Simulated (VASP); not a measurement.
# MnNi3 (Pm-3m) in VASP: further runs

MnNi3 is run at these levels: PBEsol; tasks: single point.

All numbers are computed with VASP 6.6.1; they aren't measurements. Logs are shortened: lines on timing, memory, paths and dates and some standing lists are left out, and cuts for length are marked.

## 1. The cell of the first run

It takes space group Pm-3m (No. 221, cubic). Conventional cell: a = 3.618 Å, b = 3.618 Å, c = 3.618 Å, α = 90.00°, β = 90.00°, γ = 90.00°. Mn (site symmetry m-3m) has 12 Ni at 2.56 Å within 3.4 Å. Ni (site symmetry 4/mmm) has 4 Mn at 2.56 Å and 8 Ni at 2.56 Å within 3.4 Å.

## 2. Single point, PBEsol, collinear spin, ferromagnetic start (volume scaled by 1.10)

INCAR

```
ALGO = Normal
EDIFF = 1E-6
ENCUT = 520
GGA = PS
ISIF = 2
ISMEAR = 0
ISPIN = 2
LASPH = T
LCHARG = F
LMAXMIX = 4
LORBIT = 11
LREAL = F
LWAVE = F
MAGMOM = 3.27 0.59 0.59 0.59
NBANDS = 34
NELM = 150
PREC = Accurate
SIGMA = 0.1
```

KPOINTS

```
k-points
0
Gamma
  12 12 12
```

POSCAR

```
MnNi3
1.0
    3.6175824279      0.0000000000      0.0000000000
    0.0000000000      3.6175824279      0.0000000000
    0.0000000000      0.0000000000      3.6175824279
Mn Ni
1 3
Direct
    0.0000000000      0.0000000000      0.0000000000
    0.0000000000      0.5000000000      0.5000000000
    0.5000000000      0.0000000000      0.5000000000
    0.5000000000      0.5000000000      0.0000000000
```

Potentials or basis: VASP PAW PBE potentials, release 64 (Mn_pv, Ni).

Started as:

```
$ cat potpaw_PBE.64/Mn_pv/POTCAR potpaw_PBE.64/Ni/POTCAR > POTCAR
$ mpirun -np 1 vasp_std > vasp.out
```

OUTCAR:

```text
EDIFF = 1E-6
   ENCUT = 520
   GGA = PS
   ISIF = 2
   ISMEAR = 0
   ISPIN = 2
   LASPH = T
   LORBIT = 11
   LREAL = F
   NELM = 150
   PREC = Accurate

 ion  position               nearest neighbor table
   1  0.000  0.000  0.000-   2 2.56   3 2.56   4 2.56   2 2.56   3 2.56   2 2.56   4 2.56   2 2.56
                             3 2.56   4 2.56   3 2.56   4 2.56
   2  0.000  0.500  0.500-   1 2.56   3 2.56   4 2.56   1 2.56   4 2.56   1 2.56   3 2.56   1 2.56
                             3 2.56   4 2.56   4 2.56   3 2.56
   3  0.500  0.000  0.500-   1 2.56   2 2.56   4 2.56   1 2.56   4 2.56   2 2.56   4 2.56   4 2.56
                             1 2.56   2 2.56   1 2.56   2 2.56
   4  0.500  0.500  0.000-   1 2.56   2 2.56   3 2.56   2 2.56   3 2.56   1 2.56   3 2.56   3 2.56
                             1 2.56   2 2.56   2 2.56   1 2.56

  LATTYP: Found a simple cubic cell.
 ALAT       =     3.6175824279

  Lattice vectors:

 A1 = (   3.6175824279,   0.0000000000,   0.0000000000)
 A2 = (   0.0000000000,   3.6175824279,   0.0000000000)
 A3 = (   0.0000000000,   0.0000000000,   3.6175824279)

Analysis of symmetry for initial positions (statically):
=====================================================================
 Subroutine PRICEL returns:
 Original cell was already a primitive cell.

 Routine SETGRP: Setting up the symmetry group for a
 simple cubic supercell.

 Subroutine GETGRP returns: Found 48 space group operations
 (whereof 48 operations were pure point group operations)
 out of a pool of 48 trial point group operations.

The static configuration has the point symmetry O_h .

Analysis of symmetry for dynamics (positions and initial velocities):
=====================================================================
 Subroutine PRICEL returns:
 Original cell was already a primitive cell.

 Routine SETGRP: Setting up the symmetry group for a
 simple cubic supercell.

 Subroutine GETGRP returns: Found 48 space group operations
 (whereof 48 operations were pure point group operations)
 out of a pool of 48 trial point group operations.

The dynamic configuration has the point symmetry O_h .

Analysis of structural, dynamic, and magnetic symmetry:
=====================================================================
 Subroutine PRICEL returns:
 Original cell was already a primitive cell.

 Routine SETGRP: Setting up the symmetry group for a
 simple cubic supercell.

 Subroutine GETGRP returns: Found 48 space group operations
 (whereof 48 operations were pure point group operations)
 out of a pool of 48 trial point group operations.

The overall configuration has the point symmetry O_h .

[... 132 lines left out ...]
   LRPA    =     F    only Hartree local field effects (RPA)
 spin polarized calculation
 Gauss-broadening in eV      SIGMA  =   0.10
  energy-cutoff  :      520.00
  volume of cell :       47.34
 maximum number of plane-waves:      1328
 NGX is ok and might be reduce to    28
   NGX = 13   NGY = 13   NGZ = 13

 number of electron      43.0000040 magnetization       4.9791756

 Free energy of the ion-electron system (eV)
  ---------------------------------------------------
  ext. energy  EPLUGINS =         0.00000000
  ---------------------------------------------------
  free energy    TOTEN  =       -28.23802349 eV

  energy without entropy =      -28.22021591  energy(sigma->0) =      -28.22911970

 E-fermi :   8.3282     XC(G=0): -13.0828

 val. band max:        8.3272207435   @ k =   0.1667   0.0833   0.0833
 cond. band min:       8.3403083801   @ k =   0.1667   0.0833   0.0000
 fundamental gap:      0.0130876366
 Fermi energy:         8.3281518780

 spin component 1

 k-point     1 :       0.0000    0.0000    0.0000
  band No.  band energies     occupation
      1     -40.8012      1.00000
      2     -40.8012      1.00000
      3     -40.8012      1.00000
      4      -0.1307      1.00000
      5       3.7750      1.00000
      6       3.7750      1.00000
[... 853 lines left out ...]
     32      20.7758      0.00000
     33      21.7305      0.00000

 [... further k-points ...]

 spin component 2

 k-point     1 :       0.0000    0.0000    0.0000
  band No.  band energies     occupation
      1     -37.2723      1.00000
      2     -37.2723      1.00000
      3     -37.2723      1.00000
      4       0.0279      1.00000
      5       4.6432      1.00000
      6       4.7076      1.00000
[... 853 lines left out ...]
     32      21.2555      0.00000
     33      22.1868      0.00000

 [... further k-points ...]

 [bands above 33 left out]

------------------------ aborting loop because EDIFF is reached ----------------------------------------

  FORCE on cell =-STRESS in cart. coord.  units (eV):
  Direction    XX          YY          ZZ          XY          YZ          ZX
  --------------------------------------------------------------------------------------
  -------------------------------------------------------------------------------------
  Total       -4.4500685     -4.4500685     -4.4500685     -0.0000000     -0.0000000      0.0000000
  in kB     -150.5989587   -150.5989587   -150.5989587     -0.0000000     -0.0000000      0.0000000
  external PRESSURE =    -150.5989587 kB  Pullay stress =       0.0000000 kB

 VOLUME and BASIS-vectors are now :
 -----------------------------------------------------------------------------
  energy-cutoff  :      520.00
  volume of cell :       47.34
      direct lattice vectors                 reciprocal lattice vectors
     3.617582428  0.000000000  0.000000000     0.276427703  0.000000000  0.000000000
     0.000000000  3.617582428  0.000000000     0.000000000  0.276427703  0.000000000
     0.000000000  0.000000000  3.617582428     0.000000000  0.000000000  0.276427703

 POSITION                                       TOTAL-FORCE (eV/Angst)
 -----------------------------------------------------------------------------------
      0.00000      0.00000      0.00000         0.000000      0.000000      0.000000
      0.00000      1.80879      1.80879         0.000000      0.000000      0.000000
      1.80879      0.00000      1.80879         0.000000      0.000000      0.000000
      1.80879      1.80879      0.00000         0.000000      0.000000      0.000000
 -----------------------------------------------------------------------------------
    total drift:                                0.000000      0.000000      0.000000

  FREE ENERGIE OF THE ION-ELECTRON SYSTEM (eV)
  ---------------------------------------------------
  free  energy   TOTEN  =       -28.2380234915 eV

  energy  without entropy=      -28.2202159138  energy(sigma->0) =      -28.22911970

 total charge

# of ion       s       p       d       tot
------------------------------------------
    1        0.349   6.276   4.989  11.614
    2        0.489   0.467   8.304   9.260
    3        0.489   0.467   8.304   9.260
    4        0.489   0.467   8.304   9.260
--------------------------------------------------
tot          1.816   7.678  29.900  39.394

 magnetization (x)

# of ion       s       p       d       tot
------------------------------------------
    1        0.015   0.016   3.299   3.330
    2       -0.020  -0.030   0.590   0.540
    3       -0.020  -0.030   0.590   0.540
    4       -0.020  -0.030   0.590   0.540
--------------------------------------------------
tot         -0.046  -0.073   5.069   4.949
```

stdout:

```text
POSCAR found type information on POSCAR MnNi
 POSCAR found :  2 types and       4 ions
 scaLAPACK will be used
 -----------------------------------------------------------------------------
|                                                                             |
|                                                                             |
|     You enforced a specific xc type in the INCAR file but a different       |
|     I HOPE YOU KNOW WHAT YOU ARE DOING!                                     |
|                                                                             |
 -----------------------------------------------------------------------------

 LDA part: xc-table for (Slater+PW92), standard interpolation
 POSCAR, INCAR and KPOINTS ok, starting setup
 FFT: planning ... GRIDC
 FFT: planning ... GRID_SOFT
 FFT: planning ... GRID
 WAVECAR not read
 entering main loop
```

Run time: 8.6 min. Hardware: 1 thread of AMD EPYC 7R13, shared host; peak memory 0.29 GiB.

What came out:

```
Free energy                                           : -28.2380 eV
Pressure                                              : -15.1 GPa
Band gap on the k mesh                                : zero (filled and empty bands overlap)
Net moment                                            : 4.98 μB per cell
Site moments                                          : Mn +3.33; Ni +0.54 μB
Valence electrons inside the program's atomic spheres : Mn 11.61; Ni 9.26
```

Levels at points of the mesh, in eV from the Fermi level:
Spin up:
| k point | band 21 | band 22 | band 23 | band 24 | band 25 | band 26 | band 27 | band 28 |
| --- | --- | --- | --- | --- | --- | --- | --- | --- |
| (0.00, 0.00, 0.00) | -0.23 | 0.08 | 0.08 | 0.08 | 2.43 | 2.43 | 2.43 | 8.79 |
| (0.50, 0.00, 0.00) | -0.99 | -0.72 | -0.67 | -0.41 | 0.07 | 7.47 | 7.47 | 7.58 |
| (0.50, 0.50, 0.00) | -1.08 | -1.02 | -1.02 | 0.88 | 0.88 | 1.39 | 1.48 | 10.79 |
| (0.50, 0.50, 0.50) | -0.21 | -0.21 | -0.21 | -0.17 | -0.17 | -0.17 | -0.10 | 5.48 |
Spin down:
```csv
k point,band 15,band 16,band 17,band 18,band 19,band 20,band 21,band 22,band 23,band 24
"(0.00, 0.00, 0.00)",-0.35,0.18,0.42,0.42,0.42,1.94,1.94,2.47,2.47,2.47
"(0.50, 0.00, 0.00)",-0.93,-0.73,-0.73,-0.61,-0.21,0.42,0.98,0.98,1.54,1.87
"(0.50, 0.50, 0.00)",-1.00,-0.95,-0.95,-0.91,-0.64,-0.44,1.33,1.33,1.51,1.51
"(0.50, 0.50, 0.50)",-1.01,-0.21,0.04,0.04,0.04,0.23,0.23,0.23,1.61,1.61
```

Caveat: the PAW data sets were made with another functional, which shifts forces and pressure a little.

[end of part 1 of 2]
